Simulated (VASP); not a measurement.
# Zr7Rh8 (a cell with a defect) in VASP: single point with PBEsol

Aim: the single point of Zr7Rh8 (a cell with a defect) with PBEsol.

All numbers are computed with VASP 6.6.1; they aren't measurements. Logs are shortened: lines on timing, memory, paths and dates and some standing lists are left out, and cuts for length are marked.

## Step 1: The cell of the first run

The cell holds a defect, 15 atoms: a = 6.555 Å, b = 6.555 Å, c = 6.555 Å, α = 90.00°, β = 90.00°, γ = 90.00°.

## Step 2: Single point, PBEsol

Input file INCAR:

```
SYSTEM = Zr7Rh8
ALGO = Normal
EDIFF = 1E-6
ENCUT = 520
GGA = PS
ISIF = 2
ISMEAR = 1
LASPH = .TRUE.
LCHARG = .TRUE.
LELF = .TRUE.
LREAL = Auto
LVHAR = .TRUE.
LWAVE = .FALSE.
NBANDS = 115
NELM = 60
PREC = Accurate
SIGMA = 0.15
```

Input file KPOINTS:

```
k-points
0
G
  2 2 2
  0 0 0
```

Input file POSCAR:

```
Zr7Rh8
1.0
    6.5552373000      0.0000000000      0.0000000000
    0.0000000000      6.5552373000      0.0000000000
    0.0000000000      0.0000000000      6.5552373000
Zr Rh
7 8
Direct
    0.2495613698      0.2496582389      0.2502995582
    0.2496321529      0.2496760872      0.7502915264
    0.2496510691      0.7497032945      0.2502873542
    0.2502508948      0.7496874293      0.7502607114
    0.7497008537      0.2496953085      0.2502464709
    0.7496663774      0.2498658592      0.7502520160
    0.7496695810      0.7496947517      0.2502682855
    0.0041002330      0.0040787234      0.0046491071
    0.0040277718      0.0040250259      0.4958984475
    0.0042035092      0.4953602519      0.0046788543
    0.0041098436      0.4952612471      0.4958950914
    0.4952676542      0.0042306630      0.0047600107
    0.4951494281      0.0042241034      0.4957727465
    0.4951886334      0.4952014476      0.0047816728
    0.4952302795      0.4951564454      0.4956865558
```

Potentials or basis: VASP PAW PBE potentials, release 64 (Zr_sv, Rh_pv).

The run is started by

```console
$ cat potpaw_PBE.64/Zr_sv/POTCAR potpaw_PBE.64/Rh_pv/POTCAR > POTCAR
$ mpirun -np 1 vasp_std > vasp.out
```

OUTCAR:

```text
SYSTEM = Zr7Rh8
   EDIFF = 1E-6
   ENCUT = 520
   GGA = PS
   ISIF = 2
   ISMEAR = 1
   LASPH = .TRUE.
   LREAL = Auto
   NELM = 60
   PREC = Accurate

 ion  position               nearest neighbor table
   1  0.250  0.250  0.250-  13 2.79  15 2.79  11 2.79  12 2.79  10 2.79  14 2.79   8 2.79   9 2.79
                             5 3.28   3 3.28   2 3.28   2 3.28   3 3.28   5 3.28
   2  0.250  0.250  0.750-   8 2.82  13 2.82  10 2.82  11 2.82  12 2.82  14 2.82   9 2.82  15 2.82
                             6 3.28   4 3.28   1 3.28   1 3.28   4 3.28   6 3.28
   3  0.250  0.750  0.250-  10 2.82  13 2.82  15 2.82  14 2.82   9 2.82   8 2.82  11 2.82  12 2.82
                             1 3.28   4 3.28   7 3.28   7 3.28   4 3.28   1 3.28
   4  0.250  0.750  0.750-  13 2.85  14 2.85  12 2.85  15 2.85  10 2.86   9 2.86   8 2.86  11 2.86
                             3 3.28   2 3.28   2 3.28   3 3.28
   5  0.750  0.250  0.250-  15 2.82  12 2.82  14 2.82  13 2.82   8 2.82  11 2.82   9 2.82  10 2.82
                             1 3.28   6 3.28   7 3.28   7 3.28   6 3.28   1 3.28
   6  0.750  0.250  0.750-  11 2.85  15 2.86  14 2.86  10 2.86  12 2.86   9 2.86   8 2.86  13 2.86
                             2 3.28   5 3.28   5 3.28   2 3.28
   7  0.750  0.750  0.250-   9 2.86  15 2.86   8 2.86  12 2.86  10 2.86  14 2.86  11 2.86  13 2.86
                             3 3.28   5 3.28   5 3.28   3 3.28
   8  0.004  0.004  0.005-   1 2.79   2 2.82   3 2.82   5 2.82   7 2.86   6 2.86   4 2.86  12 3.22
                             9 3.22  10 3.22  10 3.33   9 3.33  12 3.34
   9  0.004  0.004  0.496-   1 2.79   3 2.82   5 2.82   2 2.82   7 2.86   6 2.86   4 2.86  13 3.22
                            11 3.22   8 3.22   8 3.33  11 3.34  13 3.34
  10  0.004  0.495  0.005-   1 2.79   3 2.82   2 2.82   5 2.82   7 2.86   6 2.86   4 2.86  14 3.22
                            11 3.22   8 3.22   8 3.33  11 3.34  14 3.34
  11  0.004  0.495  0.496-   1 2.79   2 2.82   3 2.82   5 2.82   6 2.85   7 2.86   4 2.86  15 3.22
                            10 3.22   9 3.22   9 3.34  10 3.34  15 3.34
  12  0.495  0.004  0.005-   1 2.79   5 2.82   2 2.82   3 2.82   4 2.85   7 2.86   6 2.86  14 3.22
                            13 3.22   8 3.22   8 3.34  13 3.34  14 3.34
  13  0.495  0.004  0.496-   1 2.79   2 2.82   3 2.82   5 2.82   4 2.85   7 2.86   6 2.86  15 3.22
                            12 3.22   9 3.22   9 3.34  12 3.34  15 3.34
  14  0.495  0.495  0.005-   1 2.79   5 2.82   3 2.82   2 2.82   4 2.85   6 2.86   7 2.86  15 3.22
                            12 3.22  10 3.22  10 3.34  12 3.34  15 3.34
  15  0.495  0.495  0.496-   1 2.79   5 2.82   3 2.82   2 2.82   4 2.85   6 2.86   7 2.86  14 3.22
                            13 3.22  11 3.22  11 3.34  13 3.34  14 3.34

  LATTYP: Found a simple cubic cell.
 ALAT       =     6.5552373000

  Lattice vectors:

 A1 = (   6.5552373000,   0.0000000000,   0.0000000000)
 A2 = (   0.0000000000,   6.5552373000,   0.0000000000)
 A3 = (   0.0000000000,   0.0000000000,   6.5552373000)

Analysis of symmetry for initial positions (statically):
=====================================================================
 Subroutine PRICEL returns:
 Original cell was already a primitive cell.

 Routine SETGRP: Setting up the symmetry group for a
 simple cubic supercell.

 Subroutine GETGRP returns: Found  1 space group operations
 (whereof  1 operations were pure point group operations)
 out of a pool of 48 trial point group operations.

The static configuration has the point symmetry C_1 .

Analysis of symmetry for dynamics (positions and initial velocities):
=====================================================================
 Subroutine PRICEL returns:
 Original cell was already a primitive cell.

 Routine SETGRP: Setting up the symmetry group for a
 simple cubic supercell.

 Subroutine GETGRP returns: Found  1 space group operations
 (whereof  1 operations were pure point group operations)
 out of a pool of 48 trial point group operations.

The dynamic configuration has the point symmetry C_1 .

 Subroutine INISYM returns: Found  1 space group operations
 (whereof  1 operations are pure point group operations),
 and found     1 'primitive' translations

----------------------------------------------------------------------------------------

                                     Primitive cell

  volume of cell :     281.6860

  direct lattice vectors                    reciprocal lattice vectors
     6.555237300  0.000000000  0.000000000     0.152549779  0.000000000  0.000000000
     0.000000000  6.555237300  0.000000000     0.000000000  0.152549779  0.000000000
[... 65 lines left out ...]

 Following reciprocal coordinates:
            Coordinates               Weight
  0.000000  0.000000  0.000000      1.000000
  0.500000  0.000000  0.000000      1.000000
  0.000000  0.500000  0.000000      1.000000
  0.000000  0.000000  0.500000      1.000000
  0.500000  0.500000  0.000000      1.000000
  0.000000  0.500000  0.500000      1.000000
  0.500000  0.000000  0.500000      1.000000
  0.500000  0.500000  0.500000      1.000000
   k-points           NKPTS =      8   k-points in BZ     NKDIM =      8   number of bands    NBANDS=    115
   number of dos      NEDOS =    301   number of ions     NIONS =     15
   total plane-waves  NPLWV = 125000
   dimension x,y,z NGX =    50 NGY =   50 NGZ =   50
   dimension x,y,z NGXF=   100 NGYF=  100 NGZF=  100
   ions per type =               7   8
   NGX,Y,Z   is equivalent  to a cutoff of  12.68, 12.68, 12.68 a.u.
   NGXF,Y,Z  is equivalent  to a cutoff of  25.36, 25.36, 25.36 a.u.
 SYSTEM =  Zr7Rh8
   PREC   = accura    normal or accurate (medium, high low for compatibility)
   ISTART =      0    job   : 0-new  1-cont  2-samecut
   ICHARG =      2    charge: 1-file 2-atom 10-const
   ISPIN  =      1    spin polarized calculation?
   LNONCOLLINEAR =      F non collinear calculations
   LSORBIT =      F    spin-orbit coupling
   LASPH  =      T    aspherical Exc in radial PAW
   ENCUT  =  520.0 eV  38.22 Ry    6.18 a.u.  12.19 12.19 12.19*2*pi/ulx,y,z
   NELM   =     60;   NELMIN=  2; NELMDL= -5     # of ELM steps
   EDIFF  = 0.1E-05   stopping-criterion for ELM
   LREAL  =      T    real-space projection
   EDIFFG = 0.1E-04   stopping-criterion for IOM
   NSW    =      0    number of steps for IOM
   IBRION =     -1    ionic relax: 0-MD 1-quasi-New 2-CG
   NFREE  =      0    steps in history (QN), initial steepest desc. (CG)
   ISIF   =      2    stress and relaxation
   ISYM   =      2    0-nonsym 1-usesym 2-fastsym
   POTIM  = 0.5000    time-step for ionic-motion
   TEBEG  =    0.0;   TEEND  =   0.0 temperature during run
   PSTRESS=    0.0 pullay stress
   NELECT =     204.0000    total number of electrons
   NUPDOWN=      -1.0000    fix difference up-down
   EMIN   =  10.00;   EMAX   =-10.00  energy-range for DOS
   EFERMI =   0.00;   METHOD = LEGACY
   ISMEAR =     1;   SIGMA  =   0.15  broadening in eV -4-tet -1-fermi 0-gaus
   EFERMI_NEDOS =   21; number of points for ismear=-14 and -15
   IALGO  =     38    algorithm
   IMIX   =      4    mixing-type and parameters
     AMIX     =   0.40;   BMIX     =  1.00
     AMIX_MAG =   1.60;   BMIX_MAG =  1.00
  volume/ion in A,a.u.               =      18.78       126.73
  Fermi-wavevector in a.u.,A,eV,Ry     =   1.470155  2.778190 29.407031  2.161356
  Thomas-Fermi vector in A             =   2.585446
   LORBIT       =      0    0 simple, 1 ext, 2 COOP (PROOUT), +10 PAW based schemes
   GGA     = PS    functional components
   LHFCALC =     F    Hartree Fock is set to
   AEXX    =    0.0000 exact exchange contribution
   IVDW    =     0    specifies the selected vdW correction
   LEPSILON=     F    determine dielectric tensor
   LRPA    =     F    only Hartree local field effects (RPA)
 non-spin polarized calculation
 Methfessel and Paxton  Order N= 1 SIGMA  =   0.15
  energy-cutoff  :      520.00
  volume of cell :      281.69
 maximum number of plane-waves:      7660
 NGX is ok and might be reduce to    50
   NGX = 25   NGY = 25   NGZ = 25

 number of electron     204.0000027 magnetization

 Free energy of the ion-electron system (eV)
  ---------------------------------------------------
  ext. energy  EPLUGINS =         0.00000000
  ---------------------------------------------------
  free energy    TOTEN  =      -136.72605210 eV

  energy without entropy =     -136.65487551  energy(sigma->0) =     -136.70232657

 E-fermi :   9.3899     XC(G=0): -12.1934

 val. band max:        9.3801097260   @ k =   0.5000   0.0000   0.0000
 cond. band min:       9.3972375107   @ k =   0.5000   0.0000   0.5000
 fundamental gap:      0.0171277848
 Fermi energy:         9.3899298293

 k-point     1 :       0.0000    0.0000    0.0000
  band No.  band energies     occupation
      1     -39.6228      2.00000
      2     -39.6227      2.00000
      3     -39.6200      2.00000
      4     -39.4129      2.00000
      5     -39.4114      2.00000
      6     -39.4113      2.00000
[... 925 lines left out ...]
    113      11.1918     -0.00000
    114      11.1925     -0.00000
 [bands above 114 left out]

------------------------ aborting loop because EDIFF is reached ----------------------------------------

  FORCE on cell =-STRESS in cart. coord.  units (eV):
  Direction    XX          YY          ZZ          XY          YZ          ZX
  --------------------------------------------------------------------------------------
  -------------------------------------------------------------------------------------
  Total      -12.5788428    -12.5795927    -12.5831244      0.0004264     -0.0008104      0.0005854
  in kB      -71.5461086    -71.5503741    -71.5704618      0.0024252     -0.0046097      0.0033297
  external PRESSURE =     -71.5556482 kB  Pullay stress =       0.0000000 kB

 VOLUME and BASIS-vectors are now :
 -----------------------------------------------------------------------------
  energy-cutoff  :      520.00
  volume of cell :      281.69
      direct lattice vectors                 reciprocal lattice vectors
     6.555237300  0.000000000  0.000000000     0.152549779  0.000000000  0.000000000
     0.000000000  6.555237300  0.000000000     0.000000000  0.152549779  0.000000000
     0.000000000  0.000000000  6.555237300     0.000000000  0.000000000  0.152549779

 POSITION                                       TOTAL-FORCE (eV/Angst)
 -----------------------------------------------------------------------------------
      1.63593      1.63657      1.64077        -0.000167      0.000851     -0.000989
      1.63640      1.63669      4.91834         0.000001      0.000373      0.000515
      1.63652      4.91448      1.64069        -0.000348     -0.001579     -0.000418
      1.64045      4.91438      4.91814         0.000826     -0.001535      0.001246
      4.91447      1.63681      1.64043        -0.001042     -0.000078      0.000334
      4.91424      1.63793      4.91808        -0.001753      0.000450      0.001382
      4.91426      4.91443      1.64057        -0.001328     -0.001314      0.000144
      0.02688      0.02674      0.03048         0.010121      0.009937      0.008962
      0.02640      0.02638      3.25073         0.011233      0.010884     -0.009434
      0.02756      3.24720      0.03067         0.010198     -0.009900      0.008892
      0.02694      3.24656      3.25071         0.010644     -0.008848     -0.010150
      3.24660      0.02773      0.03120        -0.009776      0.010900      0.009446
      3.24582      0.02769      3.24991        -0.008292      0.010054     -0.009891
      3.24608      3.24616      0.03134        -0.010323     -0.010764      0.010185
      3.24635      3.24587      3.24934        -0.009994     -0.009431     -0.010225
 -----------------------------------------------------------------------------------
    total drift:                               -0.010352     -0.008878      0.009047

  FREE ENERGIE OF THE ION-ELECTRON SYSTEM (eV)
  ---------------------------------------------------
  free  energy   TOTEN  =      -136.7260521033 eV

  energy  without entropy=     -136.6548755132  energy(sigma->0) =     -136.70232657
```

It took 6.3 min on 1 thread of Intel Xeon 6975P-C (Granite Rapids), shared host; peak memory 0.43 GiB.

What came out:

* Free energy: -136.7261 eV
* Pressure: -7.2 GPa
* Largest force: 0.018 eV/Å
* Band gap on the k mesh: zero (bands 102 and 103 overlap by 1.31 eV)

Forces in eV/Å, atoms in the order of the input:
```
Zr   0.000  0.001 -0.001
Zr   0.000  0.000  0.001
Zr   0.000 -0.002  0.000
Zr   0.001 -0.002  0.001
Zr  -0.001  0.000  0.000
Zr  -0.002  0.000  0.001
Zr  -0.001 -0.001  0.000
Rh   0.010  0.010  0.009
Rh   0.011  0.011 -0.009
Rh   0.010 -0.010  0.009
Rh   0.011 -0.009 -0.010
Rh  -0.010  0.011  0.009
Rh  -0.008  0.010 -0.010
Rh  -0.010 -0.011  0.010
Rh  -0.010 -0.009 -0.010
```

Levels at points of the mesh, in eV from the Fermi level:
```tsv
k point	band 97	band 98	band 99	band 100	band 101	band 102	band 103	band 104	band 105	band 106
(0.00, 0.00, 0.00)	-0.68	-0.68	-0.62	-0.62	0.11	0.11	0.23	0.23	0.23	0.61
(0.50, 0.00, 0.00)	-0.53	-0.29	-0.29	-0.24	-0.24	-0.18	-0.02	-0.01	-0.01	0.40
(0.00, 0.50, 0.00)	-0.53	-0.29	-0.29	-0.24	-0.24	-0.18	-0.02	-0.01	-0.01	0.40
(0.00, 0.00, 0.50)	-0.53	-0.29	-0.29	-0.24	-0.24	-0.18	-0.02	-0.01	-0.01	0.40
(0.50, 0.50, 0.00)	-0.88	-0.88	-0.62	-0.50	-0.02	0.01	0.05	0.05	0.68	0.93
(0.00, 0.50, 0.50)	-0.88	-0.88	-0.62	-0.50	-0.02	0.01	0.05	0.05	0.68	0.93
(0.50, 0.00, 0.50)	-0.88	-0.88	-0.62	-0.50	-0.02	0.01	0.05	0.05	0.68	0.93
(0.50, 0.50, 0.50)	-2.13	-1.64	-1.64	-1.64	1.30	1.30	1.30	1.32	1.32	1.45
```

Caveat: the k points lie up to 0.48 Å⁻¹ apart, too coarse for converged energies and pressures of a metal; the PAW data sets were made with another functional, which shifts forces and pressure a little.
